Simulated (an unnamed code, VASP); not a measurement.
# Cross-check of ZnBr2 between VASP and the unnamed code, part 2 of 2

Wanted: the spread between two codes on one cell, functional and k mesh. The cell is taken from a series of runs on this material, whose earlier steps may have relaxed, scaled, displaced or heated it; both programs get it as it stands.

VASP 6.6.1 and the unnamed code.

So far: unnamed code: single point, PBEsol; VASP: single point, PBEsol; Differences; VASP: single point, PBE; the unnamed code: single point, PBE; Comparison.

## 8. VASP: single point, r2SCAN

Level of this step: r2SCAN; plane waves and PAW (Br, Zn) (VASP).

With cell and atoms fixed, the geometry can't cause a difference; cores, projectors, grids and the points listed under the comparison can.

Contents of INCAR:

```
SYSTEM = ZnBr2
PREC = Accurate
ENCUT = 440
EDIFF = 1E-06
NELM = 120
ISMEAR = 0
SIGMA = 0.01
LREAL = .FALSE.
ALGO = Normal
METAGGA = R2SCAN
LASPH = .TRUE.
NBANDS = 19
LORBIT = 11
LWAVE = .FALSE.
LCHARG = .FALSE.
ISIF = 2
GGA_COMPAT = .FALSE.
EFERMI = MIDGAP
LMIXTAU = .TRUE.
KPAR = 2
```

Contents of POSCAR:

```
ZnBr2
1.0
    3.7978961322      0.0000000059      0.0000000000
    1.8989480610      3.2890745344      0.0000000000
    0.0000000000      0.0000000000     17.9700000000
Br Zn
2 1
Direct
    0.6666666667      0.6666666667      0.4174439554
    0.3333333333      0.3333333333      0.5825560446
    0.0000000000      0.0000000000      0.5000000000
```

Contents of KPOINTS:

```
Automatic mesh
0
Gamma
8 8 1
0 0 0
```

The projector-augmented-wave data sets are Br and Zn (PBE family, release 64).

The run is started by

```sh
$ mpirun -np 2 vasp_std
```

Numbers of over 12 decimals in the logs are rounded to 6 here.

The log of the run:

```text
[banner, memory and clock lines left out]
running    2 mpi-ranks, on    1 nodes
[...]
[... a notice as in an earlier step ...]

 LDA part: xc-table for (None), standard interpolation
 POSCAR, INCAR and KPOINTS ok, starting setup
[...]
entering main loop
       N       E                     dE             d eps       ncg     rms          rms(c)
DAV:   1     0.136369631137E+03    0.13637E+03   -0.94654E+03   380   0.970E+02
DAV:   2    -0.229901502866E+02   -0.15936E+03   -0.15643E+03   538   0.222E+02
DAV:   3    -0.425359465926E+02   -0.19546E+02   -0.19490E+02   436   0.845E+01
DAV:   4    -0.429397462543E+02   -0.40380E+00   -0.40355E+00   479   0.131E+01
[...]
DAV:   8    -0.408814893016E+02   -0.15078E+01   -0.28918E-01   428   0.488E+00    0.756E-01
DAV:   9    -0.402003157688E+02    0.68117E+00   -0.41389E-02   404   0.231E+00    0.348E-01
DAV:  10    -0.395272286168E+02    0.67309E+00   -0.52321E-02   454   0.216E+00    0.951E-02
[... 91 further cycles ...]
DAV: 102    -0.382955467267E+02   -0.18573E-04   -0.80704E-06   483   0.286E-02    0.182E-02
DAV: 103    -0.382956037620E+02   -0.57035E-04   -0.71179E-06   386   0.237E-02    0.165E-02
DAV: 104    -0.382956101302E+02   -0.63682E-05   -0.20835E-06   306   0.137E-02    0.142E-02
DAV: 105    -0.382956941546E+02   -0.84024E-04   -0.13872E-05   391   0.322E-02    0.128E-02
[...]
DAV: 109    -0.382957546605E+02   -0.15508E-05   -0.20754E-06   306   0.168E-02    0.160E-03
DAV: 110    -0.382957557812E+02   -0.11207E-05   -0.15765E-06   306   0.136E-02    0.641E-04
DAV: 111    -0.382957556411E+02    0.14018E-06   -0.13864E-06   303   0.116E-02
   1 F= -.38295756E+02 E0= -.38295756E+02  d E =0.000000E+00
```

From OUTCAR (step 8):

```text
  Total       -0.7627484     -0.7627484     -0.6269960     -0.0000000      0.0000000     -0.0000000
  in kB       -5.4441113     -5.4441113     -4.4751793     -0.0000000      0.0000000     -0.0000000
  external PRESSURE =      -5.1211340 kB  Pullay stress =       0.0000000 kB

 POSITION                                       TOTAL-FORCE (eV/Angst)
 -----------------------------------------------------------------------------------
      3.79790      2.19272      7.50147         0.000000      0.000000      0.172536
      1.89895      1.09636     10.46853        -0.000000     -0.000000     -0.172536
      0.00000      0.00000      8.98500         0.000000      0.000000      0.000000
 -----------------------------------------------------------------------------------
    total drift:                                0.000000      0.000000      0.000000

  FREE ENERGIE OF THE ION-ELECTRON SYSTEM (eV)
  ---------------------------------------------------
  free  energy   TOTEN  =       -38.2957556411 eV

  energy  without entropy=      -38.2957556411  energy(sigma->0) =      -38.29575564

[... 1 part as in an earlier step ...]

[... 2 further parts left out ...]
[key lines of the parts left out:]
E-fermi :  -2.9844
```

## 9. The unnamed code: single point, r2SCAN

The same cell, functional and mesh now go to the unnamed code, which takes its cutoff from its data sets.

The cell is taken from a series of runs on this material, whose earlier steps may have relaxed, scaled, displaced or heated it; both programs get it as it stands.

Contents of input.yaml:

```yaml
crystal:
  lattice:
    - [3.7978961322, 5.9e-09, 0.0]
    - [1.898948061, 3.2890745344, 0.0]
    - [0.0, 0.0, 17.97]
  atoms:
    - { symbol: Br, position: [0.6666666667, 0.6666666667, 0.4174439554] }
    - { symbol: Br, position: [0.3333333333, 0.3333333333, 0.5825560446] }
    - { symbol: Zn, position: [0.0, 0.0, 0.5] }
kpoints:
  mp_grid: { grid: [8, 8, 1] }
scf:
  occupations: { method: fixed }
hamiltonian:
  xc: r2scan
  pseudopotentials: { kind: paw }
output:
  optics:
    e_range: [0, 12]
    de: 0.05
    sigma: 0.1
    nscf_kmesh: { grid: [15, 15, 1] }
    bands: { spectra_wanted_up_to: 12 }
```

The run is started by

```sh
$ dft run input.yaml --threads 4 --pin off --max-ram 8192MiB --backend cpu --events-out ev --progress --plain --runs-dir out
```

The log of the run:

```text
[...]
Crystal: 3 atoms, lattice volume = 224.473 Å³
Basis set: ecut = 500 eV, 5645 PW (Γ), exchange–correlation on 120×120×540 points (64 copies of the dense FFT grid, shifted against one another)
Bands: 17, of which v1, the nominal top of the filled ones, is band 13 counted from 1 (12 counted from 0)
Symmetry: 12 space group operations
[...]
k-points: 10 of 64
[...]
Fermi energy:    -3.888634 eV
[...]
--- Band table (eV; the first three rows and the last of 10) ---
  k-point 0: bands = [... 9 lower, -4.1748, -4.1748, -3.9252, -3.9252, 0.3134, 2.3572, 3.5535, 3.7652]
  k-point 1: bands = [... 9 lower, -4.5568, -4.4315, -4.3292, -3.8886, 0.7699, 2.9659, 3.6103, 3.9310]
  k-point 2: bands = [... 9 lower, -5.1030, -4.8749, -4.4187, -3.9427, 0.9460, 3.1559, 4.3317, 4.3852]
  k-point 9: bands = [... 9 lower, -6.3152, -5.8214, -4.5119, -4.3215, 0.8776, 4.5417, 4.5967, 5.8436]
[key lines of the parts left out:]
SCF converged after 9 iterations
Free energy (F): -8914.275636 eV
```

Elapsed: 25 s, on 4 threads of Intel Xeon Platinum 8488C (Sapphire Rapids), shared host; peak memory 1.5 GiB.

## 10. Comparison

What differs besides the data sets and the points named for the pairs above, as far as they apply: VASP keeps PBE cores, the unnamed code makes them for the functional; the cutoff is 500 eV in the unnamed code and 440 eV in VASP. Total energies have different zeros and are not compared.

The two programs side by side:

| quantity | unnamed code | VASP | difference |
| --- | --- | --- | --- |
| gap on the k mesh (eV) | 4.033 | 4.029 | +0.005 |

A gap on the mesh is an upper bound, since the band edges may lie between its points. Where the cell holds vacuum, a pressure given here is an average over it and none of the material.

## 11. Results

| Item | Value |
| --- | --- |
| difference in gap on the k mesh (single point, PBEsol) | 0.0099 eV |
| difference in gap on the k mesh (single point, PBE) | 0.0067 eV |
| difference in gap on the k mesh (single point, r2SCAN) | 0.0045 eV |

In words: The difference in gap on the k mesh is 0.0099 eV (single point, PBEsol), within the 0.08 eV picked in this series as the mark of a large difference. Such differences can come from data sets, numerical settings and the points named under the comparisons, not from the functional's error against experiment.

[Lines on the potential files, build, host, timing and source positions are cut from VASP's logs without a mark.]

[Logs are printed without paths, hosts, clocks, repeated set-up lines and the standing remarks that a program may print on its own settings, such as how far it seeks lower states.]

[Hosts, paths, dates, database ids (printed as entryN), source tags and the programs' standing remarks are cut or masked in the printed files.]

[VASP runs that did not converge can be left out without a line of their own.]
